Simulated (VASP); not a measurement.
# SrB6 (P6/mmm) in VASP: further runs

Runs on SrB6. Level: PBE+D3(BJ). Tasks: single point, relaxation of cell and atoms.

Everything below comes from runs of VASP 6.6.1. Logs are shortened: lines on timing, memory, paths and dates and some standing lists are left out, and cuts for length are marked.

### 1 The cell of the first run

It takes space group P6/mmm (No. 191, hexagonal). The conventional cell has a = 5.059 Å, b = 5.059 Å, c = 4.848 Å, α = 90.00°, β = 90.00°, γ = 120.00°. Within 3.9 Å of Sr (site symmetry 6/mmm) lie 12 B at 2.96 Å. Within 2.2 Å of B (site symmetry m2m) lie 3 B at 1.67 to 1.70 Å.

### 2 Single point, PBE+D3(BJ)

Contents of INCAR:

```
PREC = Accurate
ENCUT = 520
EDIFF = 1E-6
ISMEAR = 0
SIGMA = 0.1
LREAL = F
LASPH = T
NELM = 100
ALGO = Normal
ISIF = 2
LWAVE = F
LCHARG = F
GGA = PE
IVDW = 12
NBANDS = 23
```

Contents of KPOINTS:

```
Automatic mesh
0
Gamma
  9 9 8
```

Contents of POSCAR:

```
SrB6
1.0
    5.0588088817      0.0000000000      0.0000000000
   -2.5294044408      4.3810570044      0.0000000000
    0.0000000000      0.0000000000      4.8475257881
Sr B
1 6
Direct
    0.0000000000      0.0000000000      0.5000000000
    0.0000000000      0.3354242273      0.0000000000
    0.6645757727      0.6645757727      0.0000000000
    0.3354242273      0.0000000000      0.0000000000
    0.3354242273      0.3354242273      0.0000000000
    0.0000000000      0.6645757727      0.0000000000
    0.6645757727      0.0000000000      0.0000000000
```

Potentials or basis: VASP PAW PBE potentials, release 64 (Sr_sv, B).

Run with:

```console
cat potpaw_PBE.64/Sr_sv/POTCAR potpaw_PBE.64/B/POTCAR > POTCAR
mpirun -np 1 vasp_std > vasp.out
```

OUTCAR:

```text
PREC = Accurate
   ENCUT = 520
   EDIFF = 1E-6
   ISMEAR = 0
   LREAL = F
   LASPH = T
   NELM = 100
   ISIF = 2
   GGA = PE
   IVDW = 12
 IVDW          = 12

 ion  position               nearest neighbor table
   1  0.000  0.000  0.500-   2 2.96   6 2.96   2 2.96   6 2.96   5 2.96   3 2.96   5 2.96   3 2.96
                             4 2.96   4 2.96   7 2.96   7 2.96
   2  0.000  0.335  0.000-   6 1.67   7 1.70   5 1.70   1 2.96   1 2.96
   3  0.665  0.665  0.000-   5 1.67   7 1.70   6 1.70   1 2.96   1 2.96
   4  0.335  0.000  0.000-   7 1.67   5 1.70   6 1.70   1 2.96   1 2.96
   5  0.335  0.335  0.000-   3 1.67   4 1.70   2 1.70   1 2.96   1 2.96
   6  0.000  0.665  0.000-   2 1.67   4 1.70   3 1.70   1 2.96   1 2.96
   7  0.665  0.000  0.000-   4 1.67   3 1.70   2 1.70   1 2.96   1 2.96

  LATTYP: Found a hexagonal cell.
 ALAT       =     5.0588088817
 C/A-ratio  =     0.9582346164

  Lattice vectors:

 A1 = (   5.0588088817,   0.0000000000,   0.0000000000)
 A2 = (  -2.5294044408,   4.3810570044,   0.0000000000)
 A3 = (   0.0000000000,   0.0000000000,   4.8475257881)

Analysis of symmetry for initial positions (statically):
=====================================================================
 Subroutine PRICEL returns:
 Original cell was already a primitive cell.

 Routine SETGRP: Setting up the symmetry group for a
 hexagonal supercell.

 Subroutine GETGRP returns: Found 24 space group operations
 (whereof 24 operations were pure point group operations)
 out of a pool of 24 trial point group operations.

The static configuration has the point symmetry D_6h.

Analysis of symmetry for dynamics (positions and initial velocities):
=====================================================================
 Subroutine PRICEL returns:
 Original cell was already a primitive cell.

 Routine SETGRP: Setting up the symmetry group for a
 hexagonal supercell.

 Subroutine GETGRP returns: Found 24 space group operations
 (whereof 24 operations were pure point group operations)
 out of a pool of 24 trial point group operations.

The dynamic configuration has the point symmetry D_6h.

 Subroutine INISYM returns: Found 24 space group operations
 (whereof 24 operations are pure point group operations),
 and found     1 'primitive' translations

----------------------------------------------------------------------------------------

                                     Primitive cell

  volume of cell :     107.4354

  direct lattice vectors                    reciprocal lattice vectors
     5.058808882  0.000000000  0.000000000     0.197674991  0.114127709  0.000000000
    -2.529404441  4.381057004  0.000000000     0.000000000  0.228255418  0.000000000
     0.000000000  0.000000000  4.847525788     0.000000000  0.000000000  0.206290806

  length of vectors
     5.058808882  5.058808882  4.847525788     0.228255418  0.228255418  0.206290806

  position of ions in fractional coordinates (direct lattice)
     0.000000000  0.000000000  0.500000000
     0.000000000  0.335424227  0.000000000
     0.664575773  0.664575773  0.000000000
     0.335424227  0.000000000  0.000000000
     0.335424227  0.335424227  0.000000000
     0.000000000  0.664575773  0.000000000
     0.664575773  0.000000000  0.000000000

  ion indices of the primitive-cell ions
   primitive index   ion index
                 1           1
                 2           2
                 3           3
                 4           4
                 5           5
                 6           6
                 7           7

----------------------------------------------------------------------------------------

 KPOINTS: Automatic mesh

Automatic generation of k-mesh.
 Grid dimensions read from file:
 generate k-points for:    9    9    8

 Generating k-lattice:

  Cartesian coordinates                     Fractional coordinates (reciprocal lattice)
     0.021963888  0.012680857  0.000000000     0.111111111  0.000000000  0.000000000
     0.000000000  0.025361713  0.000000000     0.000000000  0.111111111  0.000000000
     0.000000000  0.000000000  0.025786351     0.000000000  0.000000000  0.125000000

  Length of vectors
     0.025361713  0.025361713  0.025786351

  Shift w.r.t. Gamma in fractional coordinates (k-lattice)
     0.000000000  0.000000000  0.000000000

 Subroutine IBZKPT returns following result:
 ===========================================

 Found     60 irreducible k-points:

 Following reciprocal coordinates:
            Coordinates               Weight
  0.000000  0.000000  0.000000      1.000000
  0.111111 -0.000000  0.000000      6.000000
  0.222222 -0.000000  0.000000      6.000000
  0.333333 -0.000000  0.000000      6.000000
  0.444444 -0.000000  0.000000      6.000000
  0.111111  0.111111  0.000000      6.000000
[... 16 lines left out ...]
  0.333333  0.222222  0.125000     24.000000
  0.333333  0.333333  0.125000      4.000000
 [... further k-points ...]
   k-points           NKPTS =     60   k-points in BZ     NKDIM =     60   number of bands    NBANDS=     23
   number of dos      NEDOS =    301   number of ions     NIONS =      7
   total plane-waves  NPLWV =  57600
   dimension x,y,z NGX =    40 NGY =   40 NGZ =   36
   dimension x,y,z NGXF=    80 NGYF=   80 NGZF=   72
   ions per type =               1   6
   NGX,Y,Z   is equivalent  to a cutoff of  13.15, 13.15, 12.35 a.u.
   NGXF,Y,Z  is equivalent  to a cutoff of  26.29, 26.29, 24.69 a.u.
 SYSTEM =  unknown system
   PREC   = accura    normal or accurate (medium, high low for compatibility)
   ISTART =      0    job   : 0-new  1-cont  2-samecut
   ICHARG =      2    charge: 1-file 2-atom 10-const
   ISPIN  =      1    spin polarized calculation?
   LNONCOLLINEAR =      F non collinear calculations
   LSORBIT =      F    spin-orbit coupling
   LASPH  =      T    aspherical Exc in radial PAW
   ENCUT  =  520.0 eV  38.22 Ry    6.18 a.u.   9.41  9.41  9.01*2*pi/ulx,y,z
   NELM   =    100;   NELMIN=  2; NELMDL= -5     # of ELM steps
   EDIFF  = 0.1E-05   stopping-criterion for ELM
   LREAL  =      F    real-space projection
   EDIFFG = 0.1E-04   stopping-criterion for IOM
   NSW    =      0    number of steps for IOM
   IBRION =     -1    ionic relax: 0-MD 1-quasi-New 2-CG
   NFREE  =      0    steps in history (QN), initial steepest desc. (CG)
   ISIF   =      2    stress and relaxation
   ISYM   =      2    0-nonsym 1-usesym 2-fastsym
   POTIM  = 0.5000    time-step for ionic-motion
   TEBEG  =    0.0;   TEEND  =   0.0 temperature during run
   PSTRESS=    0.0 pullay stress
   NELECT =      28.0000    total number of electrons
   NUPDOWN=      -1.0000    fix difference up-down
   EMIN   =  10.00;   EMAX   =-10.00  energy-range for DOS
   EFERMI =   0.00;   METHOD = LEGACY
   ISMEAR =     0;   SIGMA  =   0.10  broadening in eV -4-tet -1-fermi 0-gaus
   EFERMI_NEDOS =   21; number of points for ismear=-14 and -15
   IALGO  =     38    algorithm
   IMIX   =      4    mixing-type and parameters
     AMIX     =   0.40;   BMIX     =  1.00
     AMIX_MAG =   1.60;   BMIX_MAG =  1.00
  volume/ion in A,a.u.               =      15.35       103.57
  Fermi-wavevector in a.u.,A,eV,Ry     =   1.045711  1.976108 14.878131  1.093512
  Thomas-Fermi vector in A             =   2.180518
   LORBIT       =      0    0 simple, 1 ext, 2 COOP (PROOUT), +10 PAW based schemes
   GGA     = PE    functional components
   LHFCALC =     F    Hartree Fock is set to
   AEXX    =    0.0000 exact exchange contribution
   IVDW    =    12    specifies the selected vdW correction
   LEPSILON=     F    determine dielectric tensor
   LRPA    =     F    only Hartree local field effects (RPA)
 non-spin polarized calculation
 Gauss-broadening in eV      SIGMA  =   0.10
  energy-cutoff  :      520.00
  volume of cell :      107.44
 maximum number of plane-waves:      2934
 NGX is ok and might be reduce to    40
   NGX = 19   NGY = 19   NGZ = 19

 number of electron      27.9999999 magnetization

 Free energy of the ion-electron system (eV)
  ---------------------------------------------------
  ext. energy  EPLUGINS =         0.00000000
  ---------------------------------------------------
  free energy    TOTEN  =       -38.34438299 eV

  energy without entropy =      -38.32002791  energy(sigma->0) =      -38.33220545

 E-fermi :   1.6755     XC(G=0):  -8.7886

 val. band max:        1.6379395857   @ k =   0.3333   0.1111   0.1250
 cond. band min:       1.6817564853   @ k =   0.3333   0.2222   0.5000
 fundamental gap:      0.0438168996
 Fermi energy:         1.6754925567

 k-point     1 :       0.0000    0.0000    0.0000
  band No.  band energies     occupation
      1     -33.3009      2.00000
      2     -15.4060      2.00000
      3     -15.4060      2.00000
      4     -15.2611      2.00000
      5      -8.9717      2.00000
      6      -3.7138      2.00000
[... 15 lines left out ...]
     22       9.6821      0.00000
     23      10.8968      0.00000

 k-point     2 :       0.1111   -0.0000    0.0000
  band No.  band energies     occupation
      1     -33.3008      2.00000
      2     -15.4096      2.00000
      3     -15.4069      2.00000
      4     -15.2604      2.00000
      5      -8.8965      2.00000
      6      -4.5136      2.00000
[... 15 lines left out ...]
     22       9.5369      0.00000
     23      10.7958      0.00000

 k-point     3 :       0.2222   -0.0000    0.0000
  band No.  band energies     occupation
      1     -33.3005      2.00000
      2     -15.4188      2.00000
      3     -15.4091      2.00000
      4     -15.2584      2.00000
      5      -8.6730      2.00000
      6      -5.4718      2.00000
[... 15 lines left out ...]
     22       8.9944      0.00000
     23      10.1163      0.00000

 k-point     4 :       0.3333   -0.0000    0.0000
  band No.  band energies     occupation
      1     -33.3003      2.00000
      2     -15.4292      2.00000
      3     -15.4117      2.00000
      4     -15.2561      2.00000
      5      -8.3077      2.00000
      6      -6.3473      2.00000
[... 15 lines left out ...]
     22       7.9588      0.00000
     23       9.5193      0.00000

 k-point     5 :       0.4444   -0.0000    0.0000
  band No.  band energies     occupation
      1     -33.3001      2.00000
      2     -15.4359      2.00000
      3     -15.4133      2.00000
      4     -15.2547      2.00000
      5      -7.8263      2.00000
      6      -7.0870      2.00000
[... 15 lines left out ...]
     22       7.7971      0.00000
     23       9.3377      0.00000

 k-point     6 :       0.1111    0.1111    0.0000
  band No.  band energies     occupation
      1     -33.3006      2.00000
      2     -15.4157      2.00000
      3     -15.4088      2.00000
      4     -15.2590      2.00000
      5      -8.7472      2.00000
      6      -5.0159      2.00000
[... 15 lines left out ...]
     22       9.2025      0.00000
     23      10.2793      0.00000

 k-point     7 :       0.2222    0.1111    0.0000
  band No.  band energies     occupation
      1     -33.3004      2.00000
      2     -15.4247      2.00000
      3     -15.4119      2.00000
      4     -15.2569      2.00000
      5      -8.4524      2.00000
      6      -5.8779      2.00000
[... 353 lines left out ...]
     22       7.8191      0.00000
     23       9.0006      0.00000

 k-point    21 :       0.4444    0.1111    0.1250
  band No.  band energies     occupation
      1     -33.2999      2.00000
      2     -15.4335      2.00000
      3     -15.4141      2.00000
      4     -15.2712      2.00000
      5      -7.5303      2.00000
      6      -7.2546      2.00000
[... 15 lines left out ...]
     22       7.9860      0.00000
     23       8.7907      0.00000

 k-point    22 :       0.2222    0.2222    0.1250
  band No.  band energies     occupation
      1     -33.3000      2.00000
      2     -15.4277      2.00000
      3     -15.4151      2.00000
      4     -15.2723      2.00000
      5      -8.0443      2.00000
      6      -6.2179      2.00000
[... 15 lines left out ...]
     22       7.8091      0.00000
     23       9.0029      0.00000

 k-point    23 :       0.3333    0.2222    0.1250
  band No.  band energies     occupation
      1     -33.2998      2.00000
      2     -15.4300      2.00000
      3     -15.4190      2.00000
      4     -15.2709      2.00000
      5      -7.5657      2.00000
      6      -6.8815      2.00000
[... 15 lines left out ...]
     22       8.0109      0.00000
     23       8.4744      0.00000

 k-point    24 :       0.3333    0.3333    0.1250
  band No.  band energies     occupation
      1     -33.2998      2.00000
      2     -15.4256      2.00000
      3     -15.4256      2.00000
      4     -15.2704      2.00000
      5      -7.1993      2.00000
      6      -6.8458      2.00000
[... 15 lines left out ...]
     22       8.1369      0.00000
     23       8.1782      0.00000

 [... further k-points ...]

------------------------ aborting loop because EDIFF is reached ----------------------------------------

 Edisp (eV)   -1.05841

 E8    (eV) :    -0.4310

  FORCE on cell =-STRESS in cart. coord.  units (eV):
  Direction    XX          YY          ZZ          XY          YZ          ZX
  --------------------------------------------------------------------------------------
  -------------------------------------------------------------------------------------
  Total       0.04783     0.04783     0.10088     0.00000     0.00000    -0.00000
  in kB       0.71336     0.71336     1.50439     0.00000     0.00000    -0.00000
  external pressure =        0.98 kB  Pullay stress =        0.00 kB

 VOLUME and BASIS-vectors are now :
 -----------------------------------------------------------------------------
  energy-cutoff  :      520.00
  volume of cell :      107.44
      direct lattice vectors                 reciprocal lattice vectors
     5.058808882  0.000000000  0.000000000     0.197674991  0.114127709  0.000000000
    -2.529404441  4.381057004  0.000000000     0.000000000  0.228255418  0.000000000
     0.000000000  0.000000000  4.847525788     0.000000000  0.000000000  0.206290806

 POSITION                                       TOTAL-FORCE (eV/Angst)
 -----------------------------------------------------------------------------------
      0.00000      0.00000      2.42376        -0.000000      0.000000      0.000000
     -0.84842      1.46951      0.00000        -0.005958      0.010320     -0.000000
      1.68098      2.91154      0.00000        -0.005958     -0.010320      0.000000
      1.69685      0.00000      0.00000         0.011916      0.000000      0.000000
      0.84842      1.46951      0.00000         0.005958      0.010320      0.000000
     -1.68098      2.91154      0.00000         0.005958     -0.010320      0.000000
      3.36196      0.00000      0.00000        -0.011916      0.000000     -0.000000
 -----------------------------------------------------------------------------------
    total drift:                               -0.000000      0.000000     -0.000000

  FREE ENERGIE OF THE ION-ELECTRON SYSTEM (eV)
  ---------------------------------------------------
  free  energy   TOTEN  =       -39.4027951209 eV

  energy  without entropy=      -39.3784400396  energy(sigma->0) =      -39.39061758
```

Wall time 3.3 min (1 thread of Intel Xeon Platinum 8488C (Sapphire Rapids), shared host); peak memory 0.31 GiB.

Results:

| Property | Result |
| --- | --- |
| Free energy | -39.4028 eV |
| Pressure | 0.1 GPa |
| Largest force | 0.012 eV/Å |
| Band gap on the k mesh | zero (bands 14 and 15 overlap by 2.12 eV) |
| Dispersion energy per atom | -0.151 eV |

Forces on the atoms (eV/Å):
```
Sr   0.000  0.000  0.000
B   -0.006  0.010  0.000
B   -0.006 -0.010  0.000
B    0.012  0.000  0.000
B    0.006  0.010  0.000
B    0.006 -0.010  0.000
B   -0.012  0.000  0.000
```

Stress tensor (GPa, compression positive):
```
0.07 0.00 0.00
0.00 0.07 0.00
0.00 0.00 0.15
```

### 3 Relaxation of cell and atoms, PBE+D3(BJ)

Contents of INCAR:

```
PREC     = Accurate       # precision mode
ENCUT    = 600            # plane-wave cutoff, eV
EDIFF    = 1E-6           # SCF threshold, eV
ISMEAR   = 0              # smearing method
SIGMA    = 0.1            # smearing width, eV
LREAL    = F              # projectors in reciprocal space
LASPH    = T              # aspherical terms in the spheres
NELM     = 100            # most SCF steps
ALGO     = Normal         # electronic algorithm
ISIF     = 3              # what is computed and relaxed
LWAVE    = F              # write WAVECAR
LCHARG   = F              # write CHGCAR
GGA      = PE             # functional
IVDW     = 12             # dispersion correction
IBRION   = 2              # ionic algorithm
NSW      = 100            # ionic steps
EDIFFG   = -0.01          # ionic threshold
```

Contents of KPOINTS:

```
regular mesh
0
Gamma
  9 9 8
```

Contents of POSCAR:

```
SrB6
1.0
    5.0588422744      0.0000000000      0.0000000000
   -2.5294211372      4.3810859234      0.0000000000
    0.0000000000      0.0000000000      4.8386073699
Sr B
1 6
Direct
    0.0000000000      0.0000000000      0.5000000000
    0.0000000000      0.3353689981      0.0000000000
    0.6646310019      0.6646310019      0.0000000000
    0.3353689981      0.0000000000      0.0000000000
    0.3353689981      0.3353689981      0.0000000000
    0.0000000000      0.6646310019      0.0000000000
    0.6646310019      0.0000000000      0.0000000000
```

Potentials or basis: VASP PAW PBE potentials, release 64 (Sr_sv, B).

Run with:

```console
cat potpaw_PBE.64/Sr_sv/POTCAR potpaw_PBE.64/B/POTCAR > POTCAR
mpirun -np 1 vasp_std > vasp.out
```

It took 4.6 min on 1 thread of Intel Xeon Platinum 8488C (Sapphire Rapids), shared host; peak memory 0.35 GiB.

It converged, with:

| Property | Result |
| --- | --- |
| Free energy | -39.4069 eV |
| Relaxed volume | 15.37 Å³/atom |
| Relaxed cell | a = 5.060 Å, b = 5.060 Å, c = 4.851 Å, α = 90.00°, β = 90.00°, γ = 120.00° |
| Space group after relaxing (to 0.1 Å) | P6/mmm (No. 191) |
| Energy gained by relaxing | 0.1 meV/atom |
| Ionic steps | 4 |
| Pressure after relaxing | 0.0 GPa |
| Largest force after relaxing | 0.006 eV/Å |
| Band gap on the k mesh | zero (bands 14 and 15 overlap by 2.12 eV) |
| Dispersion energy per atom | -0.151 eV |

Forces on the atoms (eV/Å):
```
Sr   0.000  0.000  0.000
B    0.003 -0.005  0.000
B    0.003  0.005  0.000
B   -0.006  0.000  0.000
B   -0.003 -0.005  0.000
B   -0.003  0.005  0.000
B    0.006  0.000  0.000
```

Stress tensor (GPa, compression positive):
```
-0.02  0.00  0.00
 0.00 -0.02  0.00
 0.00  0.00  0.05
```

The path:
| step | energy change (eV) | largest force (eV/Å) | pressure (GPa) | volume (Å³) |
| --- | --- | --- | --- | --- |
| 1 | 0.0000 | 0.0281 | 0.16 | 107.24 |
| 2 | -0.0003 | 0.0203 | 0.03 | 107.47 |
| 3 | -0.0003 | 0.0191 | 0.02 | 107.46 |
| 4 | -0.0004 | 0.0058 | 0.00 | 107.57 |

Final structure:
```cif
data_structure
_symmetry_space_group_name_H-M 'P 1'
_symmetry_Int_Tables_number 1
_cell_length_a 5.0600
_cell_length_b 5.0600
_cell_length_c 4.8512
_cell_angle_alpha 90.000
_cell_angle_beta 90.000
_cell_angle_gamma 120.000
_cell_volume 107.57
loop_
_atom_site_label
_atom_site_type_symbol
_atom_site_fract_x
_atom_site_fract_y
_atom_site_fract_z
_atom_site_occupancy
Sr1 Sr 0.00000 0.00000 0.50000 1
B1 B 0.00000 0.33552 0.00000 1
B2 B 0.66448 0.66448 0.00000 1
B3 B 0.33552 0.00000 0.00000 1
B4 B 0.33552 0.33552 0.00000 1
B5 B 0.00000 0.66448 0.00000 1
B6 B 0.66448 0.00000 0.00000 1
```

Levels at points of the mesh, in eV from the Fermi level:
| k point | band 11 | band 12 | band 13 | band 14 | band 15 | band 16 | band 17 | band 18 |
| --- | --- | --- | --- | --- | --- | --- | --- | --- |
| (0.00, 0.00, 0.00) | -3.96 | -2.60 | 1.00 | 1.00 | 1.74 | 1.84 | 1.84 | 2.69 |
| (0.00, 0.00, 0.50) | -3.92 | -3.91 | 1.32 | 1.32 | 1.90 | 1.90 | 2.41 | 2.41 |

(Part 1 of 2 ends here.)

The gap in the log of VASP goes by the Fermi energy; the results here count the filled bands.